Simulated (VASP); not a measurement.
# Y2Ga3Cu (P3m1) in VASP: single point with PBEsol

Aim: the single point of Y2Ga3Cu with PBEsol.

All numbers are computed with VASP 6.6.1; they aren't measurements. Logs are shortened: lines on timing, memory, paths and dates and some standing lists are left out, and cuts for length are marked.

## Step 1: The crystal as given

Symmetry: P3m1, No. 156, trigonal system. The conventional cell has a = 4.334 Å, b = 4.334 Å, c = 7.282 Å, α = 90.00°, β = 90.00°, γ = 120.00°. Around Y (site symmetry 3m) lie 3 Cu at 2.90 Å and 6 Ga at 2.98 to 3.10 Å. Around Y (site symmetry 3m) lie 9 Ga at 2.96 to 3.37 Å and 3 Cu at 3.18 Å. Ga (site symmetry 3m) has 3 Cu at 2.53 Å as nearest neighbours. Around Ga (site symmetry 3m) lie 3 Ga at 2.59 Å and 3 Y at 2.97 Å. Ga (site symmetry 3m) is surrounded by 3 Ga at 2.59 Å. Cu (site symmetry 3m) has 3 Ga at 2.53 Å and 3 Y at 2.90 Å as nearest neighbours.

The cell comes from a database or a generator and needn't be the stable form of this composition.

## Step 2: Single point, PBEsol

Contents of INCAR:

```
SYSTEM = Y2Ga3Cu
PREC = Accurate
ENCUT = 520
EDIFF = 1E-6
ISMEAR = 0
SIGMA = 0.1
LREAL = .FALSE.
LASPH = .TRUE.
NELM = 60
ALGO = Fast
ISIF = 2
LWAVE = .FALSE.
LCHARG = .FALSE.
GGA = PS
NBANDS = 45
```

Contents of KPOINTS:

```
Automatic mesh
0
G
  6 6 4
  0 0 0
```

Contents of POSCAR:

```
Y2Ga3Cu
1.0
    4.3336781957      0.0000000000      0.0000000000
   -2.1668390978      3.7530754093      0.0000000000
    0.0000000000      0.0000000000      7.2820736200
Y Ga Cu
2 3 1
Direct
    0.6666666700      0.3333333300      0.7684458300
    0.6666666700      0.3333333300      0.2379645600
    0.3333333300      0.6666666700      0.0199711700
    0.3333333300      0.6666666700      0.4577015200
    0.0000000000      0.0000000000      0.5472138200
    0.0000000000      0.0000000000      0.9687041100
```

Potentials or basis: VASP PAW PBE potentials, release 64 (Y_sv, Ga_d, Cu).

Command:

```console
> cat potpaw_PBE.64/Y_sv/POTCAR potpaw_PBE.64/Ga_d/POTCAR potpaw_PBE.64/Cu/POTCAR > POTCAR
> mpirun -np 1 vasp_std > vasp.out
```

OUTCAR:

```text
SYSTEM = Y2Ga3Cu
   PREC = Accurate
   ENCUT = 520
   EDIFF = 1E-6
   ISMEAR = 0
   LREAL = .FALSE.
   LASPH = .TRUE.
   NELM = 60
   ISIF = 2
   GGA = PS

 ion  position               nearest neighbor table
   1  0.667  0.333  0.768-   6 2.90   6 2.90   6 2.90   5 2.98   5 2.98   5 2.98   3 3.10   3 3.10
                             3 3.10   4 3.37   4 3.37   4 3.37   2 3.42   2 3.86
   2  0.667  0.333  0.238-   3 2.96   3 2.96   3 2.96   4 2.97   4 2.97   4 2.97   6 3.18   6 3.18
                             6 3.18   5 3.37   5 3.37   5 3.37   1 3.42   1 3.86
   3  0.333  0.667  0.020-   6 2.53   6 2.53   6 2.53   2 2.96   2 2.96   2 2.96   1 3.10   1 3.10
                             1 3.10
   4  0.333  0.667  0.458-   5 2.59   5 2.59   5 2.59   2 2.97   2 2.97   2 2.97   1 3.37   1 3.37
                             1 3.37
   5  0.000  0.000  0.547-   4 2.59   4 2.59   4 2.59   1 2.98   1 2.98   1 2.98   2 3.37   2 3.37
                             2 3.37
   6  0.000  0.000  0.969-   3 2.53   3 2.53   3 2.53   1 2.90   1 2.90   1 2.90   2 3.18   2 3.18
                             2 3.18

  LATTYP: Found a hexagonal cell.
 ALAT       =     4.3336781957
 C/A-ratio  =     1.6803447998

  Lattice vectors:

 A1 = (   4.3336781957,   0.0000000000,   0.0000000000)
 A2 = (  -2.1668390978,   3.7530754093,   0.0000000000)
 A3 = (   0.0000000000,   0.0000000000,   7.2820736200)

Analysis of symmetry for initial positions (statically):
=====================================================================
 Subroutine PRICEL returns:
 Original cell was already a primitive cell.

 Routine SETGRP: Setting up the symmetry group for a
 hexagonal supercell.

 Subroutine GETGRP returns: Found  6 space group operations
 (whereof  6 operations were pure point group operations)
 out of a pool of 24 trial point group operations.

The static configuration has the point symmetry C_3v.

Analysis of symmetry for dynamics (positions and initial velocities):
=====================================================================
 Subroutine PRICEL returns:
 Original cell was already a primitive cell.

 Routine SETGRP: Setting up the symmetry group for a
 hexagonal supercell.

 Subroutine GETGRP returns: Found  6 space group operations
 (whereof  6 operations were pure point group operations)
 out of a pool of 24 trial point group operations.

The dynamic configuration has the point symmetry C_3v.

 Subroutine INISYM returns: Found  6 space group operations
 (whereof  6 operations are pure point group operations),
 and found     1 'primitive' translations

[... 108 lines left out ...]
   ISYM   =      2    0-nonsym 1-usesym 2-fastsym
   POTIM  = 0.5000    time-step for ionic-motion
   TEBEG  =    0.0;   TEEND  =   0.0 temperature during run
   PSTRESS=    0.0 pullay stress
   NELECT =      72.0000    total number of electrons
   NUPDOWN=      -1.0000    fix difference up-down
   EMIN   =  10.00;   EMAX   =-10.00  energy-range for DOS
   EFERMI =   0.00;   METHOD = LEGACY
   ISMEAR =     0;   SIGMA  =   0.10  broadening in eV -4-tet -1-fermi 0-gaus
   EFERMI_NEDOS =   21; number of points for ismear=-14 and -15
   IALGO  =     68    algorithm
   IMIX   =      4    mixing-type and parameters
     AMIX     =   0.40;   BMIX     =  1.00
     AMIX_MAG =   1.60;   BMIX_MAG =  1.00
  volume/ion in A,a.u.               =      19.74       133.21
  Fermi-wavevector in a.u.,A,eV,Ry     =   1.386818  2.620705 26.167580  1.923263
  Thomas-Fermi vector in A             =   2.511097
   LORBIT       =      0    0 simple, 1 ext, 2 COOP (PROOUT), +10 PAW based schemes
   GGA     = PS    functional components
   LHFCALC =     F    Hartree Fock is set to
   AEXX    =    0.0000 exact exchange contribution
   IVDW    =     0    specifies the selected vdW correction
   LEPSILON=     F    determine dielectric tensor
   LRPA    =     F    only Hartree local field effects (RPA)
 non-spin polarized calculation
 RMM-DIIS sequential band-by-band and
 Gauss-broadening in eV      SIGMA  =   0.10
  energy-cutoff  :      520.00
  volume of cell :      118.44
 maximum number of plane-waves:      3204
   NGX = 17   NGY = 17   NGZ = 27

 number of electron      72.0000015 magnetization

 Free energy of the ion-electron system (eV)
  ---------------------------------------------------
  ext. energy  EPLUGINS =         0.00000000
  ---------------------------------------------------
  free energy    TOTEN  =       -31.85727605 eV

  energy without entropy =      -31.84832584  energy(sigma->0) =      -31.85280094

 E-fermi :   4.9787     XC(G=0): -11.0752

 val. band max:        4.9712557906   @ k =   0.0000   0.0000   0.5000
 cond. band min:       5.0045105698   @ k =   0.0000   0.0000   0.0000
 fundamental gap:      0.0332547791
 Fermi energy:         4.9786676114

 k-point     1 :       0.0000    0.0000    0.0000
  band No.  band energies     occupation
      1     -37.3616      2.00000
      2     -37.2775      2.00000
      3     -17.5844      2.00000
      4     -17.3952      2.00000
      5     -17.3952      2.00000
      6     -17.3103      2.00000
[... 1141 lines left out ...]
     44       9.5427      0.00000
     45       9.7585      0.00000

------------------------ aborting loop because EDIFF is reached ----------------------------------------

  FORCE on cell =-STRESS in cart. coord.  units (eV):
  Direction    XX          YY          ZZ          XY          YZ          ZX
  --------------------------------------------------------------------------------------
  -------------------------------------------------------------------------------------
  Total       -1.3168038     -1.3168038     -2.0947542     -0.0000000      0.0000000      0.0000000
  in kB      -17.8128184    -17.8128184    -28.3363979     -0.0000000      0.0000000      0.0000000
  external PRESSURE =     -21.3206782 kB  Pullay stress =       0.0000000 kB

 VOLUME and BASIS-vectors are now :
 -----------------------------------------------------------------------------
  energy-cutoff  :      520.00
  volume of cell :      118.44
      direct lattice vectors                 reciprocal lattice vectors
     4.333678196  0.000000000  0.000000000     0.230750867  0.133224075  0.000000000
    -2.166839098  3.753075409  0.000000000     0.000000000  0.266448150  0.000000000
     0.000000000  0.000000000  7.282073620     0.000000000  0.000000000  0.137323522

 POSITION                                       TOTAL-FORCE (eV/Angst)
 -----------------------------------------------------------------------------------
      2.16684      1.25103      5.59588        -0.000000      0.000000     -0.003471
      2.16684      1.25103      1.73288         0.000000     -0.000000      0.007600
     -0.00000      2.50205      0.14543         0.000000      0.000000     -0.063523
     -0.00000      2.50205      3.33302        -0.000000     -0.000000      0.026759
      0.00000      0.00000      3.98485        -0.000000      0.000000     -0.017236
      0.00000      0.00000      7.05417        -0.000000      0.000000      0.049871
 -----------------------------------------------------------------------------------
    total drift:                               -0.000017      0.000011     -0.000419

  FREE ENERGIE OF THE ION-ELECTRON SYSTEM (eV)
  ---------------------------------------------------
  free  energy   TOTEN  =       -31.8572760496 eV

  energy  without entropy=      -31.8483258361  energy(sigma->0) =      -31.85280094
```

OSZICAR:

```text
N       E                     dE             d eps       ncg     rms          rms(c)
DAV:   1     0.710008109156E+03    0.71001E+03   -0.32572E+04  2206   0.252E+03
DAV:   2     0.791581037931E+02   -0.63085E+03   -0.61164E+03  2168   0.649E+02
DAV:   3    -0.244796672619E+02   -0.10364E+03   -0.10112E+03  2392   0.206E+02
[... 24 lines left out ...]
RMM:  28    -0.318572722000E+02    0.81266E-06   -0.51997E-05  2951   0.228E-02    0.233E-02
RMM:  29    -0.318572729170E+02   -0.71702E-06   -0.28400E-05  2746   0.180E-02    0.146E-02
RMM:  30    -0.318572740374E+02   -0.11203E-05   -0.19963E-05  2648   0.144E-02    0.974E-03
RMM:  31    -0.318572752032E+02   -0.11659E-05   -0.13037E-05  2418   0.113E-02    0.567E-03
RMM:  32    -0.318572760496E+02   -0.84634E-06   -0.84322E-06  2269   0.106E-02
   1 F= -.31857276E+02 E0= -.31852801E+02  d E =-.895021E-02
```

stdout:

```text
POSCAR found type information on POSCAR Y GaCu
 POSCAR found :  3 types and       6 ions
 scaLAPACK will be used
 -----------------------------------------------------------------------------
|                                                                             |
|                                                                             |
|     You enforced a specific xc type in the INCAR file but a different       |
|     I HOPE YOU KNOW WHAT YOU ARE DOING!                                     |
|                                                                             |
 -----------------------------------------------------------------------------

 LDA part: xc-table for (Slater+PW92), standard interpolation
 POSCAR, INCAR and KPOINTS ok, starting setup
 FFT: planning ... GRIDC
 FFT: planning ... GRID_SOFT
 FFT: planning ... GRID
 WAVECAR not read
 entering main loop
WARNING in EDDRMM: call to ZHEGV failed, returncode =   6  3     29
WARNING in EDDRMM: call to ZHEGV failed, returncode =   8  4     28
WARNING in EDDRMM: call to ZHEGV failed, returncode =   8  4     20
WARNING in EDDRMM: call to ZHEGV failed, returncode =   6  3     34
```

Run time: 4.5 min. Hardware: 1 thread of Intel Xeon Platinum 8375C at 2.90GHz (Ice Lake), shared host; peak memory 0.32 GiB.

Results:

```
Free energy            : -31.8573 eV
Pressure               : -2.1 GPa
Largest force          : 0.064 eV/Å
Band gap on the k mesh : none (metal or under the smearing width)
```

Forces on the atoms (eV/Å):
```
Y    0.000  0.000 -0.003
Y    0.000  0.000  0.008
Ga   0.000  0.000 -0.064
Ga   0.000  0.000  0.027
Ga   0.000  0.000 -0.017
Cu   0.000  0.000  0.050
```

Caveat: the PAW data sets were made with another functional, which shifts forces and pressure a little.
